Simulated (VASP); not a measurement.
# LaSi2Pt2 (P4/nmm) in VASP: notebook

The runs below take LaSi2Pt2 through single point, with PBEsol.

Everything below comes from runs of VASP 6.6.1. Logs are shortened: lines on timing, memory, paths and dates and some standing lists are left out, and cuts for length are marked.

**1. The cell of the first run**

It takes space group P4/nmm (No. 129, tetragonal). Conventional cell: a = 4.157 Å, b = 4.157 Å, c = 9.528 Å, α = 90.00°, β = 90.00°, γ = 90.00°. La (site symmetry 4mm) has 9 Si at 3.12 to 3.66 Å and 9 Pt at 3.17 to 3.47 Å and 4 La at 4.16 Å within 4.2 Å. Within 3.2 Å of Si (site symmetry -4m2) lie 4 Pt at 2.37 Å and 4 Si at 2.94 Å and 4 La at 3.12 Å. Within 3.2 Å of Si (site symmetry 4mm) lie 5 Pt at 2.40 to 2.41 Å and 4 La at 3.18 Å. Pt (site symmetry -4m2) has 4 Si at 2.41 Å and 4 Pt at 2.94 Å and 4 La at 3.21 Å within 3.3 Å. Within 3.2 Å of Pt (site symmetry 4mm) lie 5 Si at 2.37 to 2.40 Å and 4 La at 3.17 Å.

**2. Single point, PBEsol**

Contents of INCAR:

```
SYSTEM = LaSi2Pt2
  PREC = Accurate
  ENCUT = 520
  EDIFF = 1E-6
  ISMEAR = -1
  SIGMA = 0.1
  LREAL = .FALSE.
  LASPH = .TRUE.
  NELM = 100
  ALGO = Normal
  ISIF = 2
  LWAVE = .FALSE.
  LCHARG = .FALSE.
  GGA = PS
  NBANDS = 50
```

Contents of KPOINTS:

```
regular mesh
0
G
  6 6 3
  0 0 0
```

Contents of POSCAR:

```
LaSi2Pt2
1.0
    4.1573393607      0.0000000000      0.0000000000
    0.0000000000      4.1573393607      0.0000000000
    0.0000000000      0.0000000000      9.5281733643
La Si Pt
2 4 4
Direct
    0.0000000000      0.5000000000      0.2560500000
    0.5000000000      0.0000000000      0.7439500000
    0.0000000000      0.0000000000      0.5000000000
    0.5000000000      0.5000000000      0.5000000000
    0.0000000000      0.5000000000      0.8718400000
    0.5000000000      0.0000000000      0.1281600000
    0.0000000000      0.0000000000      0.0000000000
    0.5000000000      0.5000000000      0.0000000000
    0.0000000000      0.5000000000      0.6204600000
    0.5000000000      0.0000000000      0.3795400000
```

Potentials or basis: VASP PAW PBE potentials, release 64 (La, Si, Pt).

The run is started by

```bash
$ cat potpaw_PBE.64/La/POTCAR potpaw_PBE.64/Si/POTCAR potpaw_PBE.64/Pt/POTCAR > POTCAR
$ mpirun -np 1 vasp_std > vasp.out
```

OUTCAR:

```text
SYSTEM = LaSi2Pt2
   PREC = Accurate
   ENCUT = 520
   EDIFF = 1E-6
   ISMEAR = -1
   LREAL = .FALSE.
   LASPH = .TRUE.
   NELM = 100
   ISIF = 2
   GGA = PS

 ion  position               nearest neighbor table
   1  0.000  0.500  0.256-   3 3.12   4 3.12   3 3.12   4 3.12  10 3.17  10 3.17  10 3.17  10 3.17
                             6 3.18   6 3.18   6 3.18   6 3.18   8 3.21   8 3.21   7 3.21   7 3.21
   2  0.500  0.000  0.744-   3 3.12   4 3.12   4 3.12   3 3.12   9 3.17   9 3.17   9 3.17   9 3.17
                             5 3.18   5 3.18   5 3.18   5 3.18   7 3.21   8 3.21   7 3.21   8 3.21
   3  0.000  0.000  0.500-   9 2.37  10 2.37   9 2.37  10 2.37   4 2.94   4 2.94   4 2.94   4 2.94
                             2 3.12   1 3.12   2 3.12   1 3.12
   4  0.500  0.500  0.500-   9 2.37  10 2.37  10 2.37   9 2.37   3 2.94   3 2.94   3 2.94   3 2.94
                             1 3.12   2 3.12   2 3.12   1 3.12
   5  0.000  0.500  0.872-   9 2.40   8 2.41   7 2.41   7 2.41   8 2.41   2 3.18   2 3.18   2 3.18
                             2 3.18
   6  0.500  0.000  0.128-  10 2.40   8 2.41   7 2.41   8 2.41   7 2.41   1 3.18   1 3.18   1 3.18
                             1 3.18
   7  0.000  0.000  0.000-   5 2.41   6 2.41   5 2.41   6 2.41   8 2.94   8 2.94   8 2.94   8 2.94
                             2 3.21   1 3.21   2 3.21   1 3.21
   8  0.500  0.500  0.000-   5 2.41   6 2.41   6 2.41   5 2.41   7 2.94   7 2.94   7 2.94   7 2.94
                             1 3.21   2 3.21   2 3.21   1 3.21
   9  0.000  0.500  0.620-   3 2.37   4 2.37   3 2.37   4 2.37   5 2.40   2 3.17   2 3.17   2 3.17
                             2 3.17   1 3.47
  10  0.500  0.000  0.380-   3 2.37   4 2.37   4 2.37   3 2.37   6 2.40   1 3.17   1 3.17   1 3.17
                             1 3.17   2 3.47

  LATTYP: Found a simple tetragonal cell.
 ALAT       =     4.1573393607
 C/A-ratio  =     2.2918921304

  Lattice vectors:

 A1 = (   4.1573393607,   0.0000000000,   0.0000000000)
 A2 = (   0.0000000000,   4.1573393607,   0.0000000000)
 A3 = (   0.0000000000,   0.0000000000,   9.5281733643)

Analysis of symmetry for initial positions (statically):
=====================================================================
 Subroutine PRICEL returns:
 Original cell was already a primitive cell.

 Routine SETGRP: Setting up the symmetry group for a
 simple tetragonal supercell.

 Subroutine GETGRP returns: Found 16 space group operations
 (whereof  8 operations were pure point group operations)
 out of a pool of 16 trial point group operations.

The static configuration has the point symmetry D_2d.
 The point group associated with its full space group is D_4h.

Analysis of symmetry for dynamics (positions and initial velocities):
=====================================================================
 Subroutine PRICEL returns:
 Original cell was already a primitive cell.

 Routine SETGRP: Setting up the symmetry group for a
 simple tetragonal supercell.

 Subroutine GETGRP returns: Found 16 space group operations
 (whereof  8 operations were pure point group operations)
 out of a pool of 16 trial point group operations.

The dynamic configuration has the point symmetry D_2d.
 The point group associated with its full space group is D_4h.

 Subroutine INISYM returns: Found 16 space group operations
 (whereof  8 operations are pure point group operations),
 and found     1 'primitive' translations

----------------------------------------------------------------------------------------

                                     Primitive cell

  volume of cell :     164.6799

  direct lattice vectors                    reciprocal lattice vectors
     4.157339361  0.000000000  0.000000000     0.240538458  0.000000000  0.000000000
     0.000000000  4.157339361  0.000000000     0.000000000  0.240538458  0.000000000
     0.000000000  0.000000000  9.528173364     0.000000000  0.000000000  0.104951911

  length of vectors
     4.157339361  4.157339361  9.528173364     0.240538458  0.240538458  0.104951911

  position of ions in fractional coordinates (direct lattice)
     0.000000000  0.500000000  0.256050000
     0.500000000  0.000000000  0.743950000
     0.000000000  0.000000000  0.500000000
     0.500000000  0.500000000  0.500000000
     0.000000000  0.500000000  0.871840000
     0.500000000  0.000000000  0.128160000
     0.000000000  0.000000000  0.000000000
     0.500000000  0.500000000  0.000000000
     0.000000000  0.500000000  0.620460000
     0.500000000  0.000000000  0.379540000

  ion indices of the primitive-cell ions
   primitive index   ion index
                 1           1
                 2           2
                 3           3
                 4           4
                 5           5
                 6           6
                 7           7
                 8           8
                 9           9
                10          10

----------------------------------------------------------------------------------------

 KPOINTS: regular mesh

Automatic generation of k-mesh.
 Grid dimensions read from file:
 generate k-points for:    6    6    3

 Generating k-lattice:

  Cartesian coordinates                     Fractional coordinates (reciprocal lattice)
     0.040089743  0.000000000  0.000000000     0.166666667  0.000000000  0.000000000
     0.000000000  0.040089743  0.000000000     0.000000000  0.166666667  0.000000000
     0.000000000  0.000000000  0.034983970     0.000000000  0.000000000  0.333333333

  Length of vectors
     0.040089743  0.040089743  0.034983970

  Shift w.r.t. Gamma in fractional coordinates (k-lattice)
     0.000000000  0.000000000  0.000000000

 Subroutine IBZKPT returns following result:
 ===========================================

 Found     20 irreducible k-points:

 Following reciprocal coordinates:
            Coordinates               Weight
  0.000000  0.000000  0.000000      1.000000
  0.166667  0.000000  0.000000      4.000000
  0.333333  0.000000  0.000000      4.000000
  0.500000  0.000000  0.000000      2.000000
  0.166667  0.166667  0.000000      4.000000
  0.333333  0.166667  0.000000      8.000000
[... 12 lines left out ...]
  0.500000  0.333333  0.333333      8.000000
  0.500000  0.500000  0.333333      2.000000
   k-points           NKPTS =     20   k-points in BZ     NKDIM =     20   number of bands    NBANDS=     50
   number of dos      NEDOS =    301   number of ions     NIONS =     10
   total plane-waves  NPLWV =  73728
   dimension x,y,z NGX =    32 NGY =   32 NGZ =   72
   dimension x,y,z NGXF=    64 NGYF=   64 NGZF=  144
   ions per type =               2   4   4
   NGX,Y,Z   is equivalent  to a cutoff of  12.80, 12.80, 12.56 a.u.
   NGXF,Y,Z  is equivalent  to a cutoff of  25.59, 25.59, 25.12 a.u.
 SYSTEM =  LaSi2Pt2
   PREC   = accura    normal or accurate (medium, high low for compatibility)
   ISTART =      0    job   : 0-new  1-cont  2-samecut
   ICHARG =      2    charge: 1-file 2-atom 10-const
   ISPIN  =      1    spin polarized calculation?
   LNONCOLLINEAR =      F non collinear calculations
   LSORBIT =      F    spin-orbit coupling
   LASPH  =      T    aspherical Exc in radial PAW
   ENCUT  =  520.0 eV  38.22 Ry    6.18 a.u.   7.73  7.73 17.72*2*pi/ulx,y,z
   NELM   =    100;   NELMIN=  2; NELMDL= -5     # of ELM steps
   EDIFF  = 0.1E-05   stopping-criterion for ELM
   LREAL  =      F    real-space projection
   EDIFFG = 0.1E-04   stopping-criterion for IOM
   NSW    =      0    number of steps for IOM
   IBRION =     -1    ionic relax: 0-MD 1-quasi-New 2-CG
   NFREE  =      0    steps in history (QN), initial steepest desc. (CG)
   ISIF   =      2    stress and relaxation
   ISYM   =      2    0-nonsym 1-usesym 2-fastsym
   POTIM  = 0.5000    time-step for ionic-motion
   TEBEG  =    0.0;   TEEND  =   0.0 temperature during run
   PSTRESS=    0.0 pullay stress
   NELECT =      78.0000    total number of electrons
   NUPDOWN=      -1.0000    fix difference up-down
   EMIN   =  10.00;   EMAX   =-10.00  energy-range for DOS
   EFERMI =   0.00;   METHOD = LEGACY
   ISMEAR =    -1;   SIGMA  =   0.10  broadening in eV -4-tet -1-fermi 0-gaus
   EFERMI_NEDOS =   21; number of points for ismear=-14 and -15
   IALGO  =     38    algorithm
   IMIX   =      4    mixing-type and parameters
     AMIX     =   0.40;   BMIX     =  1.00
     AMIX_MAG =   1.60;   BMIX_MAG =  1.00
  volume/ion in A,a.u.               =      16.47       111.13
  Fermi-wavevector in a.u.,A,eV,Ry     =   1.276124  2.411524 22.156980  1.628492
  Thomas-Fermi vector in A             =   2.408798
   LORBIT       =      0    0 simple, 1 ext, 2 COOP (PROOUT), +10 PAW based schemes
   GGA     = PS    functional components
   LHFCALC =     F    Hartree Fock is set to
   AEXX    =    0.0000 exact exchange contribution
   IVDW    =     0    specifies the selected vdW correction
   LEPSILON=     F    determine dielectric tensor
   LRPA    =     F    only Hartree local field effects (RPA)
 non-spin polarized calculation
  energy-cutoff  :      520.00
  volume of cell :      164.68
 maximum number of plane-waves:      4452
 NGX is ok and might be reduce to    32
   NGX = 15   NGY = 15   NGZ = 35

 number of electron      78.0000001 magnetization

 Free energy of the ion-electron system (eV)
  ---------------------------------------------------
  ext. energy  EPLUGINS =         0.00000000
  ---------------------------------------------------
  free energy    TOTEN  =       -72.61340506 eV

  energy without entropy =      -72.44322729  energy(sigma->0) =      -72.52831617

 E-fermi :  11.3966     XC(G=0): -12.1675

 val. band max:       11.3696453096   @ k =   0.5000   0.1667   0.3333
 cond. band min:      11.4155819350   @ k =   0.1667   0.1667   0.3333
 fundamental gap:      0.0459366254
 Fermi energy:        11.3966131685

 k-point     1 :       0.0000    0.0000    0.0000
  band No.  band energies     occupation
      1     -20.4114      2.00000
      2     -20.4052      2.00000
      3      -4.9187      2.00000
      4      -4.5795      2.00000
      5      -4.1931      2.00000
      6      -4.1931      2.00000
[... 42 lines left out ...]
     49      14.2944      0.00000
     50      14.3611      0.00000
[... 1005 lines left out ...]
     49      14.5053      0.00000
     50      14.5202      0.00000

------------------------ aborting loop because EDIFF is reached ----------------------------------------

  FORCE on cell =-STRESS in cart. coord.  units (eV):
  Direction    XX          YY          ZZ          XY          YZ          ZX
  --------------------------------------------------------------------------------------
  -------------------------------------------------------------------------------------
  Total       17.0152750     17.0152750     16.9992573      0.0000000      0.0000000     -0.0000000
  in kB      165.5422864    165.5422864    165.3864504      0.0000000      0.0000000     -0.0000000
  external PRESSURE =     165.4903410 kB  Pullay stress =       0.0000000 kB

 VOLUME and BASIS-vectors are now :
 -----------------------------------------------------------------------------
  energy-cutoff  :      520.00
  volume of cell :      164.68
      direct lattice vectors                 reciprocal lattice vectors
     4.157339361  0.000000000  0.000000000     0.240538458  0.000000000  0.000000000
     0.000000000  4.157339361  0.000000000     0.000000000  0.240538458  0.000000000
     0.000000000  0.000000000  9.528173364     0.000000000  0.000000000  0.104951911

 POSITION                                       TOTAL-FORCE (eV/Angst)
 -----------------------------------------------------------------------------------
      0.00000      2.07867      2.43969         0.000000      0.000000     -0.027085
      2.07867      0.00000      7.08848         0.000000      0.000000      0.027085
      0.00000      0.00000      4.76409         0.000000     -0.000000      0.000000
      2.07867      2.07867      4.76409         0.000000     -0.000000      0.000000
      0.00000      2.07867      8.30704         0.000000     -0.000000     -0.739022
      2.07867      0.00000      1.22113        -0.000000      0.000000      0.739022
      0.00000      0.00000      0.00000         0.000000     -0.000000      0.000000
      2.07867      2.07867      0.00000         0.000000      0.000000      0.000000
      0.00000      2.07867      5.91185         0.000000      0.000000      0.521928
      2.07867      0.00000      3.61632         0.000000      0.000000     -0.521928
 -----------------------------------------------------------------------------------
    total drift:                                0.000000     -0.000000     -0.000000

  FREE ENERGIE OF THE ION-ELECTRON SYSTEM (eV)
  ---------------------------------------------------
  free  energy   TOTEN  =       -72.6134050601 eV

  energy  without entropy=      -72.4432272857  energy(sigma->0) =      -72.52831617
```

It took 2 min on 1 thread of Intel Xeon 6975P-C (Granite Rapids), shared host; peak memory 0.34 GiB.

Results:

```
Free energy            : -72.6134 eV
Pressure               : 16.5 GPa
Largest force          : 0.739 eV/Å
Band gap on the k mesh : zero (bands 39 and 40 overlap by 2.34 eV)
```

Forces on the atoms (eV/Å):
```
La   0.000  0.000 -0.027
La   0.000  0.000  0.027
Si   0.000  0.000  0.000
Si   0.000  0.000  0.000
Si   0.000  0.000 -0.739
Si   0.000  0.000  0.739
Pt   0.000  0.000  0.000
Pt   0.000  0.000  0.000
Pt   0.000  0.000  0.522
Pt   0.000  0.000 -0.522
```

Levels at points of the mesh, in eV from the Fermi level:
| k point | band 34 | band 35 | band 36 | band 37 | band 38 | band 39 | band 40 | band 41 | band 42 | band 43 |
| --- | --- | --- | --- | --- | --- | --- | --- | --- | --- | --- |
| (0.00, 0.00, 0.00) | -1.50 | -1.12 | -0.86 | -0.86 | 0.26 | 0.98 | 1.28 | 1.76 | 1.76 | 1.93 |
| (0.50, 0.00, 0.00) | -3.35 | -0.97 | -0.97 | -0.66 | -0.66 | 0.03 | 0.03 | 1.78 | 1.78 | 2.33 |
| (0.50, 0.50, 0.00) | -3.02 | -2.36 | -2.36 | -2.10 | -2.10 | -0.90 | -0.90 | -0.53 | -0.53 | 2.84 |

Caveat: the cell stands under pressure; the PAW data sets were made with another functional, which shifts forces and pressure a little; spin-orbit coupling is left out, which moves the levels of the heavy elements.

(Continued in part 2 of 3.)
